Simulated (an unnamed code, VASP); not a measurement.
## Cross-check of LiH between VASP and the unnamed code

One calculation is typed for both programs; each brings its own data sets. How far apart do they land? The cell is taken from a series of runs on this material, whose earlier steps may have relaxed, scaled, displaced or heated it; both programs get it as it stands.

Main program and level: unnamed code; plane waves, with VASP 6.6.1 beside it; PBE.

**1. Starting point**

The structure is cubic, space group Fm-3m (No. 225). Conventional cell: a = 4.007 Å, b = 4.007 Å, c = 4.007 Å, α = 90.00°, β = 90.00°, γ = 90.00°. Nearest to Li lie 6 H at 2.00 Å. Nearest to H lie 6 Li at 2.00 Å. Farther neighbours are not listed.

**2. The unnamed code: relaxation of cell and atoms, PBE**

The unnamed code runs on its default PAW (the set named soft_2) files.

The relaxed volume is the usual yardstick between codes: in a stiff, nearly cubic crystal its relative difference is about their pressure difference at one cell divided by the bulk modulus.

Contents of input.yaml:

```yaml
crystal:
  lattice:
    - [-2.0034511109, 0.0, 2.0034511109]
    - [0.0, 2.0034511109, 2.0034511109]
    - [-2.0034511109, 2.0034511109, 0.0]
  atoms:
    - { symbol: Li, position: [0.0, 0.0, 0.0] }
    - { symbol: H, position: [0.5, 0.5, 0.5] }
kpoints:
  mp_grid: { grid: [8, 8, 8] }
hamiltonian:
  xc: pbe
scf:
  occupations: { method: fixed }
output:
  forces: true
  stress: true
  eigenvalues: true
relax:
  adjacent_minimum: "off"
  f_tol: 0.001
  max_steps: 60
  cell: { stress_tol: 0.01 }
```

Started as:

```
$ dft run input.yaml --threads 4 --pin off --max-ram 9216MiB --backend cpu --events-out ev --progress --plain --runs-dir out
```

Numbers of over 12 decimals in the logs are rounded to 6 here.

What it wrote:

```text
Engine: dft, x86_64-unknown-linux-gnu
Pseudopotentials: kind: paw
Pseudopotential: Li, paw, valence charge 3, recommended cutoff 420 eV (normal), Li.paw
Pseudopotential: H, paw, valence charge 1, recommended cutoff 420 eV (normal), H.paw
Functional definition: PBE
  parameter kappa = 0.804
  parameter beta = 0.066725
  exchange = pbe_x(kappa = kappa, mu = beta*pi^2/3)
  correlation = pbe_c(beta = beta)
Crystal: 2 atoms, lattice volume = 16.083 Å³
Basis set: ecut = 420 eV, 331 PW (Γ), exchange–correlation on 40×40×40 points (8 copies of the dense FFT grid, shifted against one another)
Bands: 6, of which v1, the nominal top of the filled ones, is band 2 counted from 1 (1 counted from 0)
Symmetry: 48 space group operations
Space group: Fm-3m (ITA 225), of the structure as read, at distance tolerance 2.5e-5 Å
k-points: 29 of 512
Non-local potential: Li, projectors of the file, l = 0: 3, l = 1: 2, l = 2: 1
Non-local potential: H, projectors of the file, l = 0: 2, l = 1: 1
PAW form: soft (Blöchl's): semilocal exchange-correlation on the pseudo side does not see the compensation charge
PAW one-centre angular grid: Li, 110 points (default); XC on 64 Gauss nodes
PAW one-centre angular grid: H, 110 points (default); XC on 64 Gauss nodes
Initial density: superposition of atomic densities (neutral atoms: chi_scale 0, normalization atom), corrected by the library's trained network
Initial wavefunctions: pseudopotential atomic-orbital guess
Functional: x = pbe(κ = 0.804, μ = 0.219515), c = pbe(β = 0.066725)
SCF iter   1: F=—  HF=-221.391613 eV  |F-HF|=—  |Δ(HF+E_count)|=         —  Δρ=9.38e-4  dr2=6.55e-5  ethr=1.77e-3  ⟨swp⟩=3.5  Hψ=1213  notcnv=0  defer=47
preconditioner: auto → none  [insulator: Δε(μ)=2.971 eV  Ē_g=14.138 eV  n_scr=0 (ndim 8)  ℏωp=13.1 eV  f_vac=0.000  ε∞_Penn≈1.9]
SCF iter   2: F=—  HF=-221.391642 eV  |F-HF|=—  |Δ(HF+E_count)|=   2.92e-5  Δρ=4.05e-4  dr2=1.10e-5  ethr=1.64e-6  ⟨swp⟩=2.0  Hψ=462  notcnv=0  defer=52
SCF iter   3: F=—  HF=-221.391665 eV  |F-HF|=—  |Δ(HF+E_count)|=   2.34e-5  Δρ=5.91e-5  dr2=3.55e-7  ethr=2.76e-7  ⟨swp⟩=2.1  Hψ=256  notcnv=0  defer=52
iter 4 did not close the SCF: its close was put off for the readings that it lacked (scf_convergence_deferred on its scf_iter line)
SCF iter   4: F=-221.391666 eV  HF=-221.391666 eV  |F-HF|=2.31e-10  |Δ(HF+E_count)|=   8.64e-7  Δρ=3.40e-6  dr2=8.00e-10  ethr=8.88e-9  ⟨swp⟩=2.0  Hψ=203  notcnv=0  defer=54
iter 5 did not close the SCF: its close was put off for the readings that it lacked (scf_convergence_deferred on its scf_iter line)
SCF iter   5: F=-221.391666 eV  HF=-221.391666 eV  |F-HF|=2.33e-11  |Δ(HF+E_count)|=  1.78e-10  Δρ=4.80e-7  dr2=3.03e-11  ethr=2.00e-11  ⟨swp⟩=2.2  Hψ=230  notcnv=0  defer=54
SCF iter   6: F=-221.391666 eV  HF=-221.391666 eV  |F-HF|=1.99e-13  |Δ(HF+E_count)|=  2.96e-11  Δρ=7.29e-8  dr2=8.60e-13  ethr=1.00e-12  ⟨swp⟩=3.6  Hψ=897  notcnv=0
SCF 1 converged in 6 iterations: F = -221.391666 eV  dr2 = 8.60e-13
  greatest PAW one-centre occupation: 1.000 electrons in one spin orbital (limit 2), on the Li atom at site 0 (counted from 0), in its partial waves of l = 0
relax step   1: F+E_penalty+E_count = -221.39166629 eV  Δ(F+E_penalty+E_count) = +0.000e0 eV  max|allowed force component| = 3.123e-30 eV/Å  Δτ_max = 0.0000 Å  P = +0.009 GPa  Ω = 16.083 Å³  (6 SCF iters, dr2 threshold 1.00e-7 eV, accepted)
Initial density: handed on by an earlier stage of this run
Initial wavefunctions: pseudopotential atomic-orbital guess (no wavefunctions were taken with the density)
iter 1 solved again at ethr=4.40e-10 eV; its pass at ethr=3.10e-3 eV (dr2=1.76e-8 eV) is discarded
SCF iter   1: F=—  HF=-221.391676 eV  |F-HF|=—  |Δ(HF+E_count)|=         —  Δρ=1.39e-6  dr2=2.27e-10  ethr=4.40e-10  ⟨swp⟩=2.3  Hψ=1680  notcnv=0  defer=47
preconditioner: auto → none  [insulator: Δε(μ)=2.984 eV  Ē_g=14.143 eV  n_scr=0 (ndim 8)  ℏωp=13.1 eV  f_vac=0.000  ε∞_Penn≈1.9]
SCF iter   2: F=—  HF=-221.391666 eV  |F-HF|=—  |Δ(HF+E_count)|=   1.02e-5  Δρ=8.55e-7  dr2=8.49e-11  ethr=5.69e-12  ⟨swp⟩=2.0  Hψ=232  notcnv=0  defer=47
SCF iter   3: F=—  HF=-221.391666 eV  |F-HF|=—  |Δ(HF+E_count)|=  6.85e-12  Δρ=5.11e-7  dr2=2.91e-11  ethr=2.12e-12  ⟨swp⟩=1.0  Hψ=174  notcnv=0  defer=47
SCF iter   4: F=—  HF=-221.391666 eV  |F-HF|=—  |Δ(HF+E_count)|=  9.35e-12  Δρ=2.33e-7  dr2=5.75e-12  ethr=7.28e-13 (applied; sched 1.00e-12)  ⟨swp⟩=1.0  Hψ=175  notcnv=0  defer=47
SCF iter   5: F=—  HF=-221.391666 eV  |F-HF|=—  |Δ(HF+E_count)|=  4.15e-12  Δρ=1.33e-7  dr2=1.93e-12  ethr=1.44e-13 (applied; sched 1.00e-12)  ⟨swp⟩=1.0  Hψ=174  notcnv=0  defer=47
SCF iter   6: F=-221.391666 eV  HF=-221.391666 eV  |F-HF|=3.41e-13  |Δ(HF+E_count)|=  1.25e-12  Δρ=7.43e-8  dr2=6.18e-13  ethr=1.00e-12  ⟨swp⟩=5.7  Hψ=813  notcnv=0
SCF 2 converged in 6 iterations: F = -221.391666 eV  dr2 = 6.18e-13
relax step   2: F+E_penalty+E_count = -221.39166629 eV  Δ(F+E_penalty+E_count) = +8.527e-14 eV  max|allowed force component| = 3.451e-30 eV/Å  Δτ_max = 0.0000 Å  P = +0.009 GPa  Ω = 16.083 Å³  stress off target by 9.19e-3 GPa  SCF on the basis re-selected at this cell (its energy is not comparable with the rows above)  (6 SCF iters)
basis re-selected at this cell: Δ(F+E_penalty+E_count) = +8.527e-14 eV, ΔP = +0.000 GPa vs the last step (what re-selecting the basis moved, of the pressure what is left beyond the Pulay correction that the steps carried, after the strain that the cell walked since its last selection, with what the two solves' SCF thresholds leave and, on support functions, any second-order correction that the steps lacked; it is no  [...]
SCF converged after 6 iterations
Free energy (F): -221.391666 eV
Harris-Foulkes:  -221.391666 eV  (|F-HF|=3.41e-13)
Internal energy: -221.391666 eV  (E = F + TS)
E sigma→0 (E₀):  -221.391666 eV
Fermi energy:    0.742791 eV
--- Per-component energies (eV) ---
  E_band       = -90.159709
  E_kinetic    = 36.001364
  E_local      = -124.557402  (includes V_loc(G=0)·N_el)
  E_nonlocal   = -31.729122
  E_hartree    = 34.808313
  E_xc         = -20.230700
  E_vxc        = -26.118268  (∫ρ·V_xc dr)
  E_paw        = -21.551071  (= ΣΔE_a)
  E_vpaw       = -13.371740  (= ΣTr[D̂ρ^β])
  E_aug_tail   = -0.001167  (compensation charges beyond the density's cutoff)
  E_ewald      = -94.131881
  E_smearing   = -0.000000  (= −TS)
  E_closure    = 0.000000  (closes the sum)
  Σ components = -221.391666   (vs F -221.391666, Δ=0.00e0)
--- Forces (eV/Å), atoms counted from 1 ---
  atom   1  Li     0.00000000     0.00000000     0.00000000
  atom   2  H     -0.00000000    -0.00000000    -0.00000000
  max |Σ_I F_I| component: 6.51e-30 eV/Å
--- Stress (GPa, compression-positive) ---
        0.009186      -0.000000       0.000000
        0.000000       0.009186       0.000000
       -0.000000      -0.000000       0.009186
  P = ⅓ Tr σ = 0.0092 GPa (0.092 kbar)
--- Band table (eV; the first three rows and the last of 29) ---
  k-point 0: bands = ["-43.5251", "-4.7027", "16.8476", "18.6365", "18.6365", "18.6365"]
  k-point 1: bands = ["-43.5183", "-4.4268", "14.6181", "17.3158", "18.0858", "18.0858"]
  k-point 2: bands = ["-43.5019", "-3.6354", "10.4671", "15.8203", "17.3908", "17.3908"]
  k-point 28: bands = ["-43.4642", "0.5135", "6.0155", "6.0155", "12.5369", "18.3919"]
--- Relaxed structure (1 steps of the walk, 1 accepted, 1 SCFs on fresh bases) ---
  F+E_penalty+E_count = -221.39166629 eV   max|allowed force component| = 3.451e-30 eV/Å   (the final SCF, on the basis selected at the relaxed cell)
  cell:  # Å, volume = 16.0830 Å³
    - [-2.0034511109, 0.0, 2.0034511109]
    - [0.0, 2.0034511109, 2.0034511109]
    - [-2.0034511109, 2.0034511109, 0.0]
  atoms:
    - { symbol: Li, position: [0.0, 0.0, 0.0] }
    - { symbol: H, position: [0.500000, 0.500000, 0.500000] }
```

The job ended after 0.5 s (4 threads of Intel Xeon Platinum 8259CL at 2.50GHz (Skylake/Cascade Lake), shared host; peak memory 0.32 GiB).

**3. VASP: relaxation of cell and atoms, PBE**

The same cell, functional and mesh now go to VASP, with its own data sets.

Lines of VASP's logs that name or quote its potential files are left out.

Contents of INCAR:

```
  PREC = Accurate
  ENCUT = 600
  EDIFF = 1E-6
  ISMEAR = 0
  SIGMA = 0.01
  LREAL = F
  LASPH = T
  NELM = 60
  ALGO = Normal
  ISIF = 3
  LWAVE = F
  LCHARG = F
  GGA = PE
  IBRION = 2
  NSW = 80
  EDIFFG = -0.001
```

Contents of POSCAR:

```
LiH
1.0
   -2.0034511109      0.0000000000      2.0034511109
    0.0000000000      2.0034511109      2.0034511109
   -2.0034511109      2.0034511109      0.0000000000
Li H
1 1
Direct
    0.0000000000      0.0000000000      0.0000000000
    0.5000000000      0.5000000000      0.5000000000
```

Contents of KPOINTS:

```
regular mesh
0
Gamma
  8 8 8
```

The projector-augmented-wave data sets are Li_sv and H (PBE family, release 64).

Started as:

```
$ mpirun -np 1 vasp_std > vasp.out
```

What it wrote:

```text
[banner, memory and clock lines left out]
POSCAR found type information on POSCAR LiH
 POSCAR found :  2 types and       2 ions
 LDA part: xc-table for (Slater+PW92), standard interpolation
 POSCAR, INCAR and KPOINTS ok, starting setup
 FFT: planning ... GRIDC
 FFT: planning ... GRID_SOFT
 FFT: planning ... GRID
 WAVECAR not read
 entering main loop
N       E                     dE             d eps       ncg     rms          rms(c)
DAV:   1    -0.205832616155E+01   -0.20583E+01   -0.17410E+03   366   0.676E+02
DAV:   2    -0.630368493374E+01   -0.42454E+01   -0.42454E+01   498   0.650E+01
DAV:   3    -0.636956847416E+01   -0.65884E-01   -0.65884E-01   402   0.813E+00
DAV:   4    -0.637047537859E+01   -0.90690E-03   -0.90690E-03   462   0.912E-01
DAV:   5    -0.637048337099E+01   -0.79924E-05   -0.79924E-05   402   0.654E-02    0.288E+00
DAV:   6    -0.618694520085E+01    0.18354E+00   -0.15552E-01   414   0.181E+00    0.145E+00
DAV:   7    -0.612531850782E+01    0.61627E-01   -0.20507E-01   444   0.231E+00    0.221E-01
DAV:   8    -0.612715933510E+01   -0.18408E-02   -0.50874E-03   444   0.630E-01    0.429E-02
DAV:   9    -0.612710542103E+01    0.53914E-04   -0.20059E-04   486   0.866E-02    0.841E-03
DAV:  10    -0.612710124621E+01    0.41748E-05   -0.53494E-06   408   0.230E-02    0.276E-03
DAV:  11    -0.612710051495E+01    0.73126E-06   -0.34642E-07   264   0.411E-03
   1 F= -.61271005E+01 E0= -.61271005E+01  d E =-.612710E+01
       N       E                     dE             d eps       ncg     rms          rms(c)
DAV:   1    -0.612713796738E+01   -0.36721E-04   -0.23081E-04   480   0.147E-01    0.303E-02
DAV:   2    -0.612713754337E+01    0.42401E-06   -0.71672E-06   426   0.274E-02
   2 F= -.61271375E+01 E0= -.61271375E+01  d E =-.370284E-04
       N       E                     dE             d eps       ncg     rms          rms(c)
DAV:   1    -0.612722696741E+01   -0.89000E-04   -0.18748E-03   444   0.437E-01    0.885E-02
DAV:   2    -0.612720121560E+01    0.25752E-04   -0.95604E-05   414   0.104E-01    0.541E-02
DAV:   3    -0.612716547160E+01    0.35744E-04   -0.42807E-05   612   0.433E-02    0.671E-03
DAV:   4    -0.612716410139E+01    0.13702E-05   -0.58594E-07   252   0.109E-02    0.254E-03
DAV:   5    -0.612716673888E+01   -0.26375E-05   -0.29633E-07   174   0.536E-03    0.285E-04
DAV:   6    -0.612716668951E+01    0.49367E-07   -0.16637E-07   174   0.458E-03
   3 F= -.61271667E+01 E0= -.61271667E+01  d E =-.661746E-04
[... lines that VASP prints between these steps are left out, but for these:]
 ZBRENT: can't locate minimum, use default step
 reached required accuracy - stopping structural energy minimisation
```

From OUTCAR (step 3):

```text
 ion  position               nearest neighbor table
   1  0.000  0.000  0.000-
   2  0.500  0.500  0.500-

----------------------------------------------------------------------------------------

  volume of cell :      16.0830

  direct lattice vectors                    reciprocal lattice vectors
    -2.003451111  0.000000000  2.003451111    -0.249569354 -0.249569354  0.249569354
     0.000000000  2.003451111  2.003451111     0.249569354  0.249569354  0.249569354
    -2.003451111  2.003451111  0.000000000    -0.249569354  0.249569354 -0.249569354

 Following reciprocal coordinates:
            Coordinates               Weight
  0.000000  0.000000  0.000000      1.000000
  0.125000  0.000000  0.000000      8.000000
  0.250000  0.000000  0.000000      8.000000
  0.375000  0.000000  0.000000      8.000000
  0.500000  0.000000  0.000000      4.000000
  0.125000  0.125000  0.000000      6.000000
  0.250000  0.125000  0.000000     24.000000
  0.375000  0.125000  0.000000     24.000000
  0.500000  0.125000  0.000000     24.000000
 -0.375000  0.125000  0.000000     24.000000
 -0.250000  0.125000  0.000000     24.000000
 -0.125000  0.125000  0.000000     12.000000
  0.250000  0.250000  0.000000      6.000000
  0.375000  0.250000  0.000000     24.000000
  0.500000  0.250000  0.000000     24.000000
 -0.375000  0.250000  0.000000     24.000000
 -0.250000  0.250000  0.000000     12.000000
  0.375000  0.375000  0.000000      6.000000
  0.500000  0.375000  0.000000     24.000000
 -0.375000  0.375000  0.000000     12.000000
  0.500000  0.500000  0.000000      3.000000
  0.375000  0.250000  0.125000     24.000000
  0.500000  0.250000  0.125000     48.000000
 -0.375000  0.250000  0.125000     24.000000
 [... further k-points ...]
   k-points           NKPTS =     29   k-points in BZ     NKDIM =     29   number of bands    NBANDS=      6
   number of dos      NEDOS =    301   number of ions     NIONS =      2
   total plane-waves  NPLWV =  13824
   dimension x,y,z NGX =    24 NGY =   24 NGZ =   24
[...]
number of electron       3.9999996 magnetization

 Free energy of the ion-electron system (eV)
  ---------------------------------------------------
  PAW double counting   =        85.75956110     -101.43663439
  entropy T*S    EENTRO =        -0.00000000
  ext. energy  EPLUGINS =         0.00000000
  ---------------------------------------------------
  free energy    TOTEN  =        -6.12716669 eV

  energy without entropy =       -6.12716669  energy(sigma->0) =       -6.12716669

 E-fermi :   0.1844

 val. band max:        0.1269577618   @ k =   0.5000   0.5000   0.0000
 cond. band min:       3.0999430984   @ k =   0.5000   0.5000   0.0000
 fundamental gap:      2.9729853366
 Fermi energy:         0.1843748790

 k-point     1 :       0.0000    0.0000    0.0000
  band No.  band energies     occupation
      1     -44.1538      2.00000
      2      -5.3357      2.00000
      3      16.3111      0.00000
      4      18.0955      0.00000
      5      18.0955      0.00000
      6      18.0955      0.00000

 k-point     2 :       0.1250    0.0000    0.0000
  band No.  band energies     occupation
      1     -44.1468      2.00000
      2      -5.0601      2.00000
      3      14.0641      0.00000
      4      16.7682      0.00000
      5      17.5396      0.00000
      6      17.5396      0.00000

 k-point     3 :       0.2500    0.0000    0.0000
  band No.  band energies     occupation
      1     -44.1300      2.00000
      2      -4.2697      2.00000
      3       9.8925      0.00000
      4      15.2665      0.00000
      5      16.8394      0.00000
      6      16.8394      0.00000

 [... further k-points ...]

------------------------ aborting loop because EDIFF is reached ----------------------------------------

  FORCE on cell =-STRESS in cart. coord.  units (eV):
  Direction    XX          YY          ZZ          XY          YZ          ZX
  --------------------------------------------------------------------------------------
  augment    17.93360    17.93360    17.93360    -0.00004     0.00004    -0.00004
  -------------------------------------------------------------------------------------
  Total        0.0012102      0.0012102      0.0012102      0.0000000      0.0000000      0.0000000
  in kB        0.1213458      0.1213458      0.1213458      0.0000000      0.0000000      0.0000000
  external PRESSURE =       0.1213458 kB  Pullay stress =       0.0000000 kB

 VOLUME and BASIS-vectors are now :
 -----------------------------------------------------------------------------
  energy-cutoff  :      600.00
  volume of cell :       15.98
      direct lattice vectors                 reciprocal lattice vectors
    -1.999136413 -0.000000000  1.999136413    -0.250107995 -0.250107995  0.250107995
     0.000000000  1.999136413  1.999136413     0.250107995  0.250107995  0.250107995
    -1.999136413  1.999136413 -0.000000000    -0.250107995  0.250107995 -0.250107995

 POSITION                                       TOTAL-FORCE (eV/Angst)
 -----------------------------------------------------------------------------------
     -0.00000      0.00000     -0.00000        -0.000000      0.000000     -0.000000
     -1.99914      1.99914      1.99914         0.000000     -0.000000      0.000000
 -----------------------------------------------------------------------------------
    total drift:                                0.000000      0.000000     -0.000000

  FREE ENERGIE OF THE ION-ELECTRON SYSTEM (eV)
  ---------------------------------------------------
  free  energy   TOTEN  =        -6.1271666895 eV

  energy  without entropy=       -6.1271666895  energy(sigma->0) =       -6.12716669

 reached required accuracy - stopping structural energy minimisation

[... 21 further parts left out ...]
```

**4. Side by side**

Known differences besides the potentials themselves: fixed occupations in the unnamed code, narrow Gaussian smearing in VASP; the cutoff is 420 eV in the unnamed code and 600 eV in VASP; the unnamed code adds a Pulay correction to the stress that steers its cell, VASP none. Total energies have different zeros and are not compared.

Compared:

| quantity | unnamed code | VASP | difference |
| --- | --- | --- | --- |
| volume (Å³) | 16.08 | 15.98 | +0.65 % |
| edge a after relaxation, in the typed setting (Å) | 2.833 | 2.827 | +0.22 % |

**5. What came out**

* difference in volume (relaxation of cell and atoms, PBE): 0.65 %

What this shows: The difference in volume is 0.65 % (relaxation of cell and atoms, PBE), within the 1.2 % picked in this series as the mark of a large difference, as far as the stopping tolerances let one tell. Such differences can come from data sets, numerical settings and the points named under the comparisons, not from the functional's error against experiment.

[Lines on the potential files, build, host, timing and source positions are cut from VASP's logs without a mark.]

[Logs are printed without paths, hosts, clocks, repeated set-up lines and the standing remarks that a program may print on its own settings, such as how far it seeks lower states.]

[Hosts, paths, dates, database ids (printed as entryN), source tags and the programs' standing remarks are cut or masked in the printed files.]

[VASP runs that did not converge can be left out without a line of their own.]
